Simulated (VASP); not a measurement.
# AlSi11N15 (a cell with a defect) in VASP: further runs

The runs below take AlSi11N15 (a cell with a defect) through single point, with LDA, PBE.

Program: VASP 6.6.1. These are calculated values, not measurements. Logs are shortened: lines on timing, memory, paths and dates and some standing lists are left out, and cuts for length are marked.

## 1. The cell of the first run

The cell holds a defect, 27 atoms: a = 7.663 Å, b = 7.663 Å, c = 5.852 Å, α = 90.00°, β = 90.00°, γ = 120.00°.

## 2. Single point, LDA

Input file INCAR:

```
ALGO     = Normal         # electronic algorithm
EDIFF    = 1E-6           # SCF threshold, eV
ENCUT    = 520            # plane-wave cutoff, eV
GGA_COMPAT= False        
ISIF     = 2              # what is computed and relaxed
ISMEAR   = -1             # smearing method
LASPH    = True           # aspherical terms in the spheres
LCHARG   = True           # write CHGCAR
LELF     = True           # ELF
LREAL    = False          # projectors in reciprocal space
LVHAR    = True         
LWAVE    = False          # write WAVECAR
NBANDS   = 80             # bands
NELM     = 120            # most SCF steps
PREC     = Accurate       # precision mode
SIGMA    = 0.01           # smearing width, eV
```

Input file KPOINTS:

```
Automatic mesh
0
Gamma
  1 1 1
  0.25 0.25 0.25
```

Input file POSCAR:

```
AlSi11N15
1.0
    7.6633883346      0.0000000000      0.0000000000
   -3.8316941673      6.6366889768      0.0000000000
    0.0000000000      0.0000000000      5.8522779955
Si N Al
11 15 1
Direct
    0.2310826772      0.8234109466      0.3732446321
    0.3990322669      0.2290371894      0.1243676550
    0.8228988611      0.5920279004      0.1238432943
    0.1778302129      0.4076548995      0.3691609572
    0.5941595582      0.7686225980      0.3720049738
    0.7690033399      0.1764083244      0.1235346356
    0.2307044655      0.8231856044      0.8712042247
    0.8261287150      0.5864046008      0.6229467954
    0.1787024621      0.4082701340      0.8753362835
    0.5943208810      0.7695754855      0.8714477053
    0.7720298434      0.1819555338      0.6221885255
    0.3356363799      0.6675481546      0.3674739194
    0.6623879681      0.3309042818      0.1263559106
    0.9674327254      0.6621462798      0.3710730358
    0.2942217299      0.9667512259      0.1224818807
    0.6784387650      0.7101994754      0.1216300660
    0.3321546082      0.3063232637      0.3648646717
    0.0291918744      0.3329393418      0.1216640807
    0.7009645463      0.0330539690      0.3754357737
    0.3358080162      0.6680397290      0.8714890665
    0.9665682240      0.6613002887      0.8760649478
    0.2979110541      0.9601928189      0.6226473088
    0.6729257402      0.6976986445      0.6224355546
    0.3366347711      0.3101123956      0.8836144591
    0.0335805407      0.3339149031      0.6226921377
    0.6991931278      0.0346904718      0.8706084574
    0.4077298790      0.2335695037      0.6236981965
```

Potentials or basis: VASP PAW LDA potentials, release 64 (Si, N, Al).

Run with:

```sh
$ cat potpaw_LDA.64/Si/POTCAR potpaw_LDA.64/N/POTCAR potpaw_LDA.64/Al/POTCAR > POTCAR
$ mpirun -np 1 vasp_std > vasp.out
```

OUTCAR:

```text
EDIFF = 1E-6
   ENCUT = 520
   ISIF = 2
   ISMEAR = -1
   LASPH = True
   LREAL = False
   NELM = 120
   PREC = Accurate

 ion  position               nearest neighbor table
   1  0.231  0.823  0.373-  22 1.72  12 1.74  15 1.75  14 1.76   7 2.91   7 2.94   4 3.00   5 3.01
                             8 3.07   2 3.07   3 3.08  27 3.10
   2  0.399  0.229  0.124-  24 1.70  17 1.70  15 1.75  13 1.76  27 2.92  27 2.93   4 3.02   9 3.03
                             3 3.04   6 3.06   1 3.07   7 3.09
   3  0.823  0.592  0.124-  21 1.74  14 1.74  16 1.75  13 1.75   8 2.92   8 2.93   6 3.00   2 3.04
                             5 3.06  10 3.08   1 3.08   7 3.09
   4  0.178  0.408  0.369-  17 1.71  12 1.74  18 1.75  25 1.77   9 2.89   9 2.96   5 3.00   1 3.00
                             2 3.02  27 3.07   6 3.08  11 3.08
   5  0.594  0.769  0.372-  12 1.73  16 1.75  19 1.77  23 1.77  10 2.92  10 2.93   4 3.00   1 3.01
                             3 3.06   6 3.08  11 3.12   8 3.12
   6  0.769  0.176  0.124-  18 1.74  13 1.74  26 1.75  19 1.75  11 2.92  11 2.93   3 3.00   2 3.06
                             4 3.08   5 3.08  10 3.08   9 3.09
   7  0.231  0.823  0.871-  22 1.72  20 1.74  15 1.75  21 1.77   1 2.91   1 2.94   9 3.00  10 3.01
                             8 3.06   2 3.09   3 3.09  27 3.09
   8  0.826  0.586  0.623-  14 1.75  21 1.75  23 1.76  11 2.91   3 2.92   3 2.93  27 2.99   7 3.06
                             1 3.07  10 3.12   5 3.12
   9  0.179  0.408  0.875-  24 1.72  20 1.74  18 1.75  25 1.76   4 2.89   4 2.96  10 3.00   7 3.00
[... 8 lines left out ...]
  15  0.294  0.967  0.122-   1 1.75   2 1.75   7 1.75
  16  0.678  0.710  0.122-   3 1.75   5 1.75  10 1.75
  17  0.332  0.306  0.365-   2 1.70   4 1.71  27 1.81
  18  0.029  0.333  0.122-   6 1.74   9 1.75   4 1.75
  19  0.701  0.033  0.375-  11 1.75   6 1.75   5 1.77
  20  0.336  0.668  0.871-  10 1.73   9 1.74   7 1.74
  21  0.967  0.661  0.876-   3 1.74   8 1.75   7 1.77
  22  0.298  0.960  0.623-   7 1.72   1 1.72  27 1.83
  23  0.673  0.698  0.622-   8 1.76  10 1.77   5 1.77
  24  0.337  0.310  0.884-   2 1.70   9 1.72  27 1.81
  25  0.034  0.334  0.623-  11 1.74   9 1.76   4 1.77
  26  0.699  0.035  0.871-  11 1.75   6 1.75  10 1.77
  27  0.408  0.234  0.624-  17 1.81  24 1.81  22 1.83   2 2.92   2 2.93   8 2.99  11 3.01   9 3.06
                             4 3.07   7 3.09   1 3.10

  LATTYP: Found a hexagonal cell.
 ALAT       =     7.6633883346
 C/A-ratio  =     0.7636671587

  Lattice vectors:

 A1 = (   7.6633883346,   0.0000000000,   0.0000000000)
 A2 = (  -3.8316941673,   6.6366889768,   0.0000000000)
 A3 = (   0.0000000000,   0.0000000000,   5.8522779955)

Analysis of symmetry for initial positions (statically):
=====================================================================
 Subroutine PRICEL returns:
 Original cell was already a primitive cell.

[... 163 lines left out ...]
   NELECT =     122.0000    total number of electrons
   NUPDOWN=      -1.0000    fix difference up-down
   EMIN   =  10.00;   EMAX   =-10.00  energy-range for DOS
   EFERMI =   0.00;   METHOD = LEGACY
   ISMEAR =    -1;   SIGMA  =   0.01  broadening in eV -4-tet -1-fermi 0-gaus
   EFERMI_NEDOS =   21; number of points for ismear=-14 and -15
   IALGO  =     38    algorithm
   IMIX   =      4    mixing-type and parameters
     AMIX     =   0.40;   BMIX     =  1.00
     AMIX_MAG =   1.60;   BMIX_MAG =  1.00
  volume/ion in A,a.u.               =      11.02        74.39
  Fermi-wavevector in a.u.,A,eV,Ry     =   1.216081  2.298059 20.121003  1.478852
  Thomas-Fermi vector in A             =   2.351446
   LORBIT       =      0    0 simple, 1 ext, 2 COOP (PROOUT), +10 PAW based schemes
   GGA     = CA    functional components
   LHFCALC =     F    Hartree Fock is set to
   AEXX    =    0.0000 exact exchange contribution
   IVDW    =     0    specifies the selected vdW correction
   LEPSILON=     F    determine dielectric tensor
   LRPA    =     F    only Hartree local field effects (RPA)
 non-spin polarized calculation
  energy-cutoff  :      520.00
  volume of cell :      297.64
 maximum number of plane-waves:      8005
 NGX is ok and might be reduce to    60
   NGX = 29   NGY = 29   NGZ = 21

 number of electron     121.9999999 magnetization

 Free energy of the ion-electron system (eV)
  ---------------------------------------------------
  ext. energy  EPLUGINS =         0.00000000
  ---------------------------------------------------
  free energy    TOTEN  =      -238.15160281 eV

  energy without entropy =     -238.15160281  energy(sigma->0) =     -238.15160281

 E-fermi :   6.0126     XC(G=0): -10.9310

 val. band max:        5.7268528748   @ k =   0.2500   0.2500   0.2500
 cond. band min:       8.7820822980   @ k =  -0.2500  -0.2500   0.2500
 fundamental gap:      3.0552294232
 Fermi energy:         6.0125599711

 k-point     1 :       0.2500    0.2500    0.2500
  band No.  band energies     occupation
      1     -11.1013      2.00000
      2     -10.7080      2.00000
      3     -10.4241      2.00000
      4      -9.8444      2.00000
      5      -9.5864      2.00000
      6      -9.3972      2.00000
[... 445 lines left out ...]
     72      12.1307      0.00000
     73      12.3085      0.00000
 [bands above 73 left out]

------------------------ aborting loop because EDIFF is reached ----------------------------------------

  FORCE on cell =-STRESS in cart. coord.  units (eV):
  Direction    XX          YY          ZZ          XY          YZ          ZX
  --------------------------------------------------------------------------------------
  -------------------------------------------------------------------------------------
  Total      -13.4218276    -14.9075048    -12.3463805     -0.7760530     -0.0821390     -0.0310063
  in kB      -72.2478609    -80.2450575    -66.4588761     -4.1773872     -0.4421428     -0.1669027
  external PRESSURE =     -72.9839315 kB  Pullay stress =       0.0000000 kB

 VOLUME and BASIS-vectors are now :
 -----------------------------------------------------------------------------
  energy-cutoff  :      520.00
  volume of cell :      297.64
      direct lattice vectors                 reciprocal lattice vectors
     7.663388335  0.000000000  0.000000000     0.130490581  0.075338772  0.000000000
    -3.831694167  6.636688977  0.000000000     0.000000000  0.150677545  0.000000000
     0.000000000  0.000000000  5.852277995     0.000000000  0.000000000  0.170873633

 POSITION                                       TOTAL-FORCE (eV/Angst)
 -----------------------------------------------------------------------------------
     -1.38418      5.46472      2.18433         0.066199     -0.065580     -0.004153
      2.18034      1.52005      0.72783        -0.058101      0.139690     -0.040909
      4.03772      3.92911      0.72477        -0.066264     -0.028031     -0.057428
     -0.19923      2.70548      2.16043         0.015563      0.041054      0.021823
      1.60815      5.10111      2.17708         0.017438     -0.000910      0.060303
      5.21723      1.17077      0.72296         0.086206      0.034404     -0.061601
[... 19 lines left out ...]
      5.22527      0.23023      5.09504         0.037341     -0.047074      0.156735
      2.22963      1.55013      3.65006        -0.170099     -0.093088      0.035352
 -----------------------------------------------------------------------------------
    total drift:                                0.000384      0.000412      0.000393

  FREE ENERGIE OF THE ION-ELECTRON SYSTEM (eV)
  ---------------------------------------------------
  free  energy   TOTEN  =      -238.1516028129 eV

  energy  without entropy=     -238.1516028129  energy(sigma->0) =     -238.15160281
```

OSZICAR:

```text
N       E                     dE             d eps       ncg     rms          rms(c)
DAV:   1     0.549759441655E+03    0.54976E+03   -0.60076E+04   968   0.140E+03
DAV:   2    -0.222231950908E+03   -0.77199E+03   -0.74896E+03  1208   0.282E+02
DAV:   3    -0.271960277652E+03   -0.49728E+02   -0.49424E+02  1152   0.769E+01
DAV:   4    -0.272913452665E+03   -0.95318E+00   -0.95011E+00  1264   0.108E+01
DAV:   5    -0.272932873022E+03   -0.19420E-01   -0.19402E-01  1184   0.154E+00    0.401E+01
DAV:   6    -0.238987265615E+03    0.33946E+02   -0.13990E+02  1104   0.348E+01    0.186E+01
DAV:   7    -0.238540340892E+03    0.44692E+00   -0.58521E+00  1248   0.736E+00    0.831E+00
DAV:   8    -0.238218247924E+03    0.32209E+00   -0.43657E-01  1152   0.245E+00    0.319E+00
DAV:   9    -0.238150989475E+03    0.67258E-01   -0.75004E-02  1200   0.111E+00    0.490E-01
DAV:  10    -0.238151577282E+03   -0.58781E-03   -0.16521E-02  1152   0.479E-01    0.339E-01
DAV:  11    -0.238151504107E+03    0.73175E-04   -0.19443E-03  1176   0.188E-01    0.200E-01
DAV:  12    -0.238151599810E+03   -0.95702E-04   -0.64279E-04  1136   0.901E-02    0.322E-02
DAV:  13    -0.238151600792E+03   -0.98270E-06   -0.59799E-05  1200   0.317E-02    0.151E-02
DAV:  14    -0.238151602213E+03   -0.14210E-05   -0.17013E-05  1144   0.156E-02    0.630E-03
DAV:  15    -0.238151602813E+03   -0.59964E-06   -0.20650E-06   744   0.632E-03
   1 F= -.23815160E+03 E0= -.23815160E+03  d E =-.847646E-13
```

It took 5 min on 1 thread of Intel Xeon 8481C, shared host; peak memory 0.38 GiB.

Results:

- Free energy: -238.1516 eV
- Pressure: -7.3 GPa
- Largest force: 0.317 eV/Å
- Band gap on the k mesh: 3.06 eV

Forces on the atoms (eV/Å):
```
Si   0.066 -0.066 -0.004
Si  -0.058  0.140 -0.041
Si  -0.066 -0.028 -0.057
Si   0.016  0.041  0.022
Si   0.017 -0.001  0.060
Si   0.086  0.034 -0.062
Si   0.039 -0.074  0.086
Si   0.104  0.234  0.070
Si   0.090  0.009 -0.028
Si   0.005  0.023  0.006
Si   0.281 -0.084  0.100
N   -0.073  0.008  0.087
N    0.062  0.049 -0.037
N   -0.018 -0.031  0.200
N    0.051 -0.114 -0.012
N   -0.046 -0.073  0.062
N    0.058  0.055 -0.285
N   -0.093 -0.069  0.087
N   -0.081  0.126 -0.238
N   -0.072 -0.014  0.094
N    0.054  0.014 -0.312
N    0.023 -0.030 -0.047
N   -0.149  0.017 -0.063
N   -0.115 -0.029  0.153
N   -0.050  0.001 -0.031
N    0.037 -0.047  0.157
Al  -0.170 -0.093  0.035
```

[end of part 1 of 2]
